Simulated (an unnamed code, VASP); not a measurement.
## TaC: VASP beside the unnamed code

Aim: how closely do two programs agree when they are given the same cell, functional and k mesh? The cell is taken from a series of runs on this material, whose earlier steps may have relaxed, scaled, displaced or heated it; both programs get it as it stands.

Program: the unnamed code. Level of theory: plane waves, with VASP 6.6.1 beside it; LDA. Results are calculated unless marked as measured.

## Step 1: Starting point

It takes space group Immm (No. 71, orthorhombic). The conventional cell has a = 3.097 Å, b = 3.183 Å, c = 4.407 Å, α = 90.00°, β = 90.00°, γ = 90.00°. Nearest to C lie 6 Ta at 2.20 to 2.22 Å. Nearest to Ta lie 6 C at 2.20 to 2.22 Å. Farther neighbours are not listed.

As a file:

```cif
data_structure
_symmetry_space_group_name_H-M 'P 1'
_symmetry_Int_Tables_number 1
_cell_length_a 3.1283
_cell_length_b 3.1283
_cell_length_c 3.1834
_cell_angle_alpha 59.416
_cell_angle_beta 59.416
_cell_angle_gamma 59.338
_cell_volume 21.72
loop_
_atom_site_label
_atom_site_type_symbol
_atom_site_fract_x
_atom_site_fract_y
_atom_site_fract_z
_atom_site_occupancy
C1 C 0.50000 0.50000 0.50000 1
Ta2 Ta 0.00000 0.00000 0.00000 1
```

## Step 2: VASP: zone-centre phonons, LDA

Second derivatives magnify differences that forces hide, and they need a tight electronic threshold.

Lines of VASP's logs that name or quote its potential files are left out.

File INCAR:

```
SYSTEM = TaC
PREC = Accurate
ENCUT = 600
EDIFF = 1E-08
NELM = 120
ISMEAR = 1
SIGMA = 0.2
LREAL = .FALSE.
ALGO = Normal
GGA = CA
NBANDS = 13
LASPH = .TRUE.
LORBIT = 11
LWAVE = .FALSE.
LCHARG = .FALSE.
ISIF = 2
IBRION = 8
GGA_COMPAT = .FALSE.
KPAR = 2
```

File POSCAR:

```
TaC
1.0
    0.0305718833      2.2204501858      2.2034108841
    2.2204501858      0.0305718833      2.2034108841
    2.2510220691      2.2510220691      0.0000000000
C Ta
1 1
Direct
    0.5000000000      0.5000000000      0.5000000000
    0.0000000000      0.0000000000      0.0000000000
```

File KPOINTS:

```
Automatic mesh
0
Gamma
16 16 16
0 0 0
```

PAW data sets: C and Ta_pv (LDA family, release 64).

Run with:

```
mpirun -np 2 vasp_std
```

Numbers of over 12 decimals in the logs are rounded to 6 here.

The program printed:

```text
[banner, memory and clock lines left out]
running    2 mpi-ranks, on    1 nodes
 distrk:  each k-point on    1 cores,    2 groups
 distr:  one band on    1 cores,    1 groups

 POSCAR found type information on POSCAR C Ta
 POSCAR found :  2 types and       2 ions
 LDA part: xc-table for (Slater(with rela. corr.)+CA(PZ))
 , standard interpolation
 POSCAR, INCAR and KPOINTS ok, starting setup
 FFT: planning ... GRIDC
 FFT: planning ... GRID_SOFT
 FFT: planning ... GRID
 WAVECAR not read
 entering main loop
       N       E                     dE             d eps       ncg     rms          rms(c)
DAV:   1     0.873383956983E+02    0.87338E+02   -0.86479E+03 16146   0.126E+03
DAV:   2    -0.246416699928E+02   -0.11198E+03   -0.10680E+03 19184   0.320E+02
DAV:   3    -0.277503634348E+02   -0.31087E+01   -0.30632E+01 20130   0.472E+01
DAV:   4    -0.277755772223E+02   -0.25214E-01   -0.25204E-01 17695   0.450E+00
DAV:   5    -0.277757522981E+02   -0.17508E-03   -0.17507E-03 19950   0.349E-01    0.252E+01
DAV:   6    -0.243686187289E+02    0.34071E+01   -0.93677E+00 18812   0.271E+01    0.925E+00
DAV:   7    -0.243193777618E+02    0.49241E-01   -0.45380E-01 18771   0.529E+00    0.600E+00
DAV:   8    -0.242869772928E+02    0.32400E-01   -0.11256E-01 19256   0.239E+00    0.105E+00
DAV:   9    -0.242816264718E+02    0.53508E-02   -0.14055E-02 18821   0.729E-01    0.115E-01
DAV:  10    -0.242815943697E+02    0.32102E-04   -0.72718E-04 19684   0.324E-01    0.446E-02
DAV:  11    -0.242815417775E+02    0.52592E-04   -0.98271E-05 19341   0.857E-02    0.786E-03
DAV:  12    -0.242815423887E+02   -0.61123E-06   -0.99443E-06 19011   0.272E-02    0.458E-03
DAV:  13    -0.242815423381E+02    0.50619E-07   -0.64250E-08 20027   0.255E-03    0.353E-03
DAV:  14    -0.242815422701E+02    0.67979E-07   -0.16623E-07 19161   0.272E-03    0.352E-04
DAV:  15    -0.242815422706E+02   -0.47021E-09   -0.55446E-09  9911   0.620E-04
   1 F= -.24281542E+02 E0= -.24282293E+02  d E =0.225290E-02
 Linear response reoptimize wavefunctions to high precision
DAV:   1    -0.242815422706E+02    0.22510E-10   -0.46558E-10 11458   0.186E-04
 Linear response DOF=           4
 Linear response progress:
  Degree of freedom:   1/  4
       N       E                     dE             d eps       ncg     rms          rms(c)
RMM:   1    -0.124197054460E+00   -0.12420E+00    0.27010E-02 63274   0.216E+00
RMM:   2    -0.119382862378E+00    0.48142E-02   -0.34057E-03 49381   0.404E-01    0.158E-01
RMM:   3    -0.119652489042E+00   -0.26963E-03   -0.91714E-04 43791   0.188E-01    0.732E-02
RMM:   4    -0.120514581817E+00   -0.86209E-03   -0.48416E-04 46147   0.131E-01    0.162E-02
RMM:   5    -0.120540453410E+00   -0.25872E-04   -0.19290E-05 51424   0.337E-02    0.338E-03
RMM:   6    -0.120550332317E+00   -0.98789E-05   -0.14681E-06 52006   0.768E-03    0.123E-03
RMM:   7    -0.120541242072E+00    0.90902E-05   -0.17265E-07 53337   0.235E-03    0.230E-04
RMM:   8    -0.120543498602E+00   -0.22565E-05   -0.28255E-08 54605   0.794E-04    0.115E-04
RMM:   9    -0.120542244931E+00    0.12537E-05    0.86487E-11 53045   0.307E-04    0.147E-05
RMM:  10    -0.120542202049E+00    0.42882E-07   -0.60248E-11 60003   0.990E-05    0.799E-06
RMM:  11    -0.120542270964E+00   -0.68915E-07   -0.65502E-09 56300   0.336E-05    0.161E-06
RMM:  12    -0.120542292736E+00   -0.21772E-07   -0.36875E-10 56665   0.131E-05    0.952E-07
RMM:  13    -0.120542287068E+00    0.56678E-08   -0.31969E-09 46508   0.592E-06    0.270E-07
 first order change of Fermi-energy   0.21357E-04
 force on displaced ion       1 direction 1 : -12.695   0.205   0.000
 Linear response progress:
  Degree of freedom:   2/  4
       N       E                     dE             d eps       ncg     rms          rms(c)
RMM:   1    -0.124663359768E+00   -0.12466E+00    0.28402E-02 35404   0.219E+00
RMM:   2    -0.119858836257E+00    0.48045E-02   -0.35496E-03 27847   0.412E-01    0.160E-01
RMM:   3    -0.120125593193E+00   -0.26676E-03   -0.95637E-04 24611   0.192E-01    0.744E-02
RMM:   4    -0.120998519915E+00   -0.87293E-03   -0.49328E-04 25863   0.132E-01    0.167E-02
RMM:   5    -0.121030529431E+00   -0.32010E-04   -0.20242E-05 28823   0.345E-02    0.349E-03
RMM:   6    -0.121041819968E+00   -0.11291E-04   -0.15590E-06 29261   0.789E-03    0.132E-03
RMM:   7    -0.121032747792E+00    0.90722E-05   -0.18141E-07 29560   0.238E-03    0.234E-04
RMM:   8    -0.121035155847E+00   -0.24081E-05   -0.29085E-08 30312   0.798E-04    0.116E-04
RMM:   9    -0.121033948798E+00    0.12070E-05   -0.16626E-09 29445   0.295E-04    0.150E-05
RMM:  10    -0.121033856089E+00    0.92709E-07   -0.13898E-08 33235   0.948E-05    0.729E-06
RMM:  11    -0.121033902130E+00   -0.46041E-07   -0.10396E-08 31374   0.305E-05    0.197E-06
RMM:  12    -0.121033927538E+00   -0.25408E-07    0.10615E-09 30932   0.130E-05    0.731E-07
RMM:  13    -0.121033927940E+00   -0.40277E-09   -0.36772E-09 23404   0.596E-06    0.271E-07
 first order change of Fermi-energy  -0.67772E-05
 force on displaced ion       1 direction 3 :  -0.000  -0.000 -14.132
 Linear response progress:
  Degree of freedom:   3/  4
       N       E                     dE             d eps       ncg     rms          rms(c)
RMM:   1    -0.140136008534E+00   -0.14014E+00    0.10817E+01 29269   0.260E+01
RMM:   2    -0.169373407340E+00   -0.29237E-01   -0.29498E-02 45678   0.161E+00    0.118E-01
RMM:   3    -0.168396499365E+00    0.97691E-03   -0.13689E-03 53049   0.253E-01    0.573E-02
RMM:   4    -0.167701274787E+00    0.69522E-03   -0.22828E-04 57357   0.109E-01    0.210E-02
RMM:   5    -0.167490641023E+00    0.21063E-03   -0.24264E-05 57824   0.279E-02    0.387E-03
RMM:   6    -0.167486260658E+00    0.43804E-05   -0.42418E-06 57213   0.943E-03    0.105E-03
RMM:   7    -0.167482927954E+00    0.33327E-05   -0.22884E-06 59886   0.324E-03    0.399E-04
RMM:   8    -0.167484391200E+00   -0.14632E-05   -0.14525E-07 59358   0.142E-03    0.111E-04
RMM:   9    -0.167485410901E+00   -0.10197E-05    0.14576E-07 57549   0.661E-04    0.504E-05
RMM:  10    -0.167486003108E+00   -0.59221E-06    0.61200E-08 56952   0.366E-04    0.168E-05
RMM:  11    -0.167486179475E+00   -0.17637E-06    0.96904E-08 60368   0.200E-04    0.474E-06
RMM:  12    -0.167486206217E+00   -0.26742E-07    0.27440E-08 63200   0.109E-04    0.216E-06
RMM:  13    -0.167486186974E+00    0.19243E-07    0.37508E-08 56594   0.653E-05    0.449E-06
RMM:  14    -0.167486208501E+00   -0.21527E-07    0.13127E-08 50947   0.411E-05    0.380E-06
RMM:  15    -0.167486234723E+00   -0.26223E-07    0.11565E-08 53964   0.286E-05    0.257E-06
RMM:  16    -0.167486237000E+00   -0.22767E-08    0.66004E-09 42234   0.178E-05    0.275E-06
 first order change of Fermi-energy  -0.64773E-04
 force on displaced ion       2 direction 1 : -12.693   0.206   0.000
 Linear response progress:
  Degree of freedom:   4/  4
       N       E                     dE             d eps       ncg     rms          rms(c)
RMM:   1    -0.139212454795E+00   -0.13921E+00    0.10917E+01 16683   0.261E+01
RMM:   2    -0.168552153867E+00   -0.29340E-01   -0.29232E-02 25700   0.160E+00    0.123E-01
RMM:   3    -0.167536241762E+00    0.10159E-02   -0.14085E-03 29669   0.257E-01    0.600E-02
RMM:   4    -0.166818713773E+00    0.71753E-03   -0.23807E-04 31767   0.112E-01    0.214E-02
RMM:   5    -0.166612411448E+00    0.20630E-03   -0.23718E-05 32074   0.283E-02    0.430E-03
RMM:   6    -0.166602542392E+00    0.98691E-05   -0.46017E-06 31877   0.949E-03    0.106E-03
RMM:   7    -0.166598107988E+00    0.44344E-05   -0.30601E-06 33276   0.320E-03    0.383E-04
RMM:   8    -0.166599684608E+00   -0.15766E-05   -0.30444E-07 33250   0.139E-03    0.110E-04
RMM:   9    -0.166600696913E+00   -0.10123E-05   -0.43262E-07 31907   0.653E-04    0.517E-05
RMM:  10    -0.166601261669E+00   -0.56476E-06   -0.13441E-07 31796   0.365E-04    0.206E-05
RMM:  11    -0.166601496030E+00   -0.23436E-06   -0.77540E-08 33310   0.199E-04    0.490E-06
RMM:  12    -0.166601519675E+00   -0.23645E-07   -0.40368E-09 34250   0.109E-04    0.199E-06
RMM:  13    -0.166601511819E+00    0.78555E-08   -0.20028E-08 30992   0.646E-05    0.365E-06
 first order change of Fermi-energy   0.25871E-03
 force on displaced ion       2 direction 3 :  -0.000  -0.000 -14.132
 Linear response finished
```

From OUTCAR (step 2):

```text
ion  position               nearest neighbor table
   1  0.500  0.500  0.500-   2 2.20   2 2.20   2 2.22   2 2.22   2 2.22   2 2.22
   2  0.000  0.000  0.000-   1 2.20   1 2.20   1 2.22   1 2.22   1 2.22   1 2.22

  LATTYP: Found a body centered orthorhombic cell.
 ALAT       =     3.0969555953
 B/A-ratio  =     1.0279210797
 C/A-ratio  =     1.4229528427

 Subroutine GETGRP returns: Found  8 space group operations
 (whereof  8 operations were pure point group operations)

The static configuration has the point symmetry D_2h.

 Found    621 irreducible k-points:

   k-points           NKPTS =    621   k-points in BZ     NKDIM =    621   number of bands    NBANDS=     13

   dimension x,y,z NGX =    28 NGY =   28 NGZ =   28
   dimension x,y,z NGXF=    56 NGYF=   56 NGZF=   56

   ENCUT  =  600.0 eV  44.10 Ry    6.64 a.u.   6.25  6.25  6.36*2*pi/ulx,y,z

   NELECT =      15.0000    total number of electrons

 k-points in reciprocal lattice and weights: Automatic mesh
   0.00000000  0.00000000  0.00000000       0.000
   0.06250000  0.00000000  0.00000000       0.001
   0.12500000  0.00000000  0.00000000       0.001
   0.18750000  0.00000000  0.00000000       0.001
   0.25000000  0.00000000  0.00000000       0.001
   0.31250000  0.00000000  0.00000000       0.001
   0.37500000  0.00000000  0.00000000       0.001
   0.43750000  0.00000000  0.00000000       0.001
   0.50000000  0.00000000  0.00000000       0.000
[...]
0.25000000  0.25000000  0.50000000       0.000
  -0.25000000  0.25000000  0.50000000       0.000

 average (electrostatic) potential at core
       1 -50.7224       2 -35.3907

  Total       -0.5107336     -0.5107336      0.2298653     -0.7336073      0.0000000      0.0000000
  in kB      -37.6686260    -37.6686260     16.9534762    -54.1064469      0.0000000      0.0000000
  external PRESSURE =     -19.4612586 kB  Pullay stress =       0.0000000 kB

  energy-cutoff  :      600.00
  volume of cell :       21.72
      direct lattice vectors                 reciprocal lattice vectors
     0.030571883  2.220450186  2.203410884    -0.228323190  0.228323190  0.226920909
     2.220450186  0.030571883  2.203410884     0.228323190 -0.228323190  0.226920909
     2.251022069  2.251022069  0.000000000     0.222121323  0.222121323 -0.226920909

 POSITION                                       TOTAL-FORCE (eV/Angst)
 -----------------------------------------------------------------------------------
      2.25102      2.25102      2.20341         0.000000      0.000000      0.000000
      0.00000      0.00000      0.00000        -0.000000      0.000000      0.000000
 -----------------------------------------------------------------------------------
    total drift:                                0.000000      0.000000      0.000000

 Eigenvectors and eigenvalues of the dynamical matrix
 ----------------------------------------------------

   1 f  =   17.511297 THz   110.026724 2PiTHz  584.113993 cm-1    72.420873 meV
             X         Y         Z           dx          dy          dz
      2.251022  2.251022  2.203411     0.000000    0.000000    0.968377
      0.000000  0.000000  0.000000    -0.000000   -0.000000   -0.249490

   2 f  =   16.730511 THz   105.120899 2PiTHz  558.069765 cm-1    69.191801 meV
             X         Y         Z           dx          dy          dz
      2.251022  2.251022  2.203411    -0.684748    0.684748    0.000000
      0.000000  0.000000  0.000000     0.176409   -0.176409    0.000000

   3 f  =   16.462609 THz   103.437623 2PiTHz  549.133529 cm-1    68.083850 meV
             X         Y         Z           dx          dy          dz
      2.251022  2.251022  2.203411     0.684752    0.684752   -0.000000
      0.000000  0.000000  0.000000    -0.176394   -0.176394    0.000000

   4 f/i=    0.000042 THz     0.000264 2PiTHz    0.001403 cm-1     0.000174 meV
             X         Y         Z           dx          dy          dz
      2.251022  2.251022  2.203411     0.000000   -0.000000    0.249490
      0.000000  0.000000  0.000000     0.000000   -0.000000    0.968377

   5 f/i=    0.000211 THz     0.001323 2PiTHz    0.007026 cm-1     0.000871 meV
             X         Y         Z           dx          dy          dz
      2.251022  2.251022  2.203411    -0.176409    0.176409    0.000000
      0.000000  0.000000  0.000000    -0.684748    0.684748    0.000000

   6 f/i=    0.000565 THz     0.003553 2PiTHz    0.018862 cm-1     0.002339 meV
             X         Y         Z           dx          dy          dz
      2.251022  2.251022  2.203411    -0.176394   -0.176394   -0.000000
      0.000000  0.000000  0.000000    -0.684752   -0.684752   -0.000000

 ELASTIC MODULI CONTR FROM IONIC RELAXATION (kBar)
 Direction    XX          YY          ZZ          XY          YZ          ZX
 --------------------------------------------------------------------------------
 XX           0.0000      0.0000      0.0000      0.0000      0.0000      0.0000
 YY           0.0000      0.0000      0.0000      0.0000      0.0000      0.0000
 ZZ           0.0000      0.0000      0.0000      0.0000      0.0000      0.0000
 XY           0.0000      0.0000      0.0000      0.0000      0.0000      0.0000
 YZ           0.0000      0.0000      0.0000      0.0000      0.0000      0.0000
 ZX           0.0000      0.0000      0.0000      0.0000      0.0000      0.0000
 --------------------------------------------------------------------------------
```

(Part 1 of 2 ends here.)

[Lines on the potential files, build, host, timing and source positions are cut from VASP's logs without a mark.]

[Logs are printed without paths, hosts, clocks, repeated set-up lines and the standing remarks that a program may print on its own settings, such as how far it seeks lower states.]

[Hosts, paths, dates, database ids (printed as entryN), source tags and the programs' standing remarks are cut or masked in the printed files.]

[VASP runs that did not converge can be left out without a line of their own.]
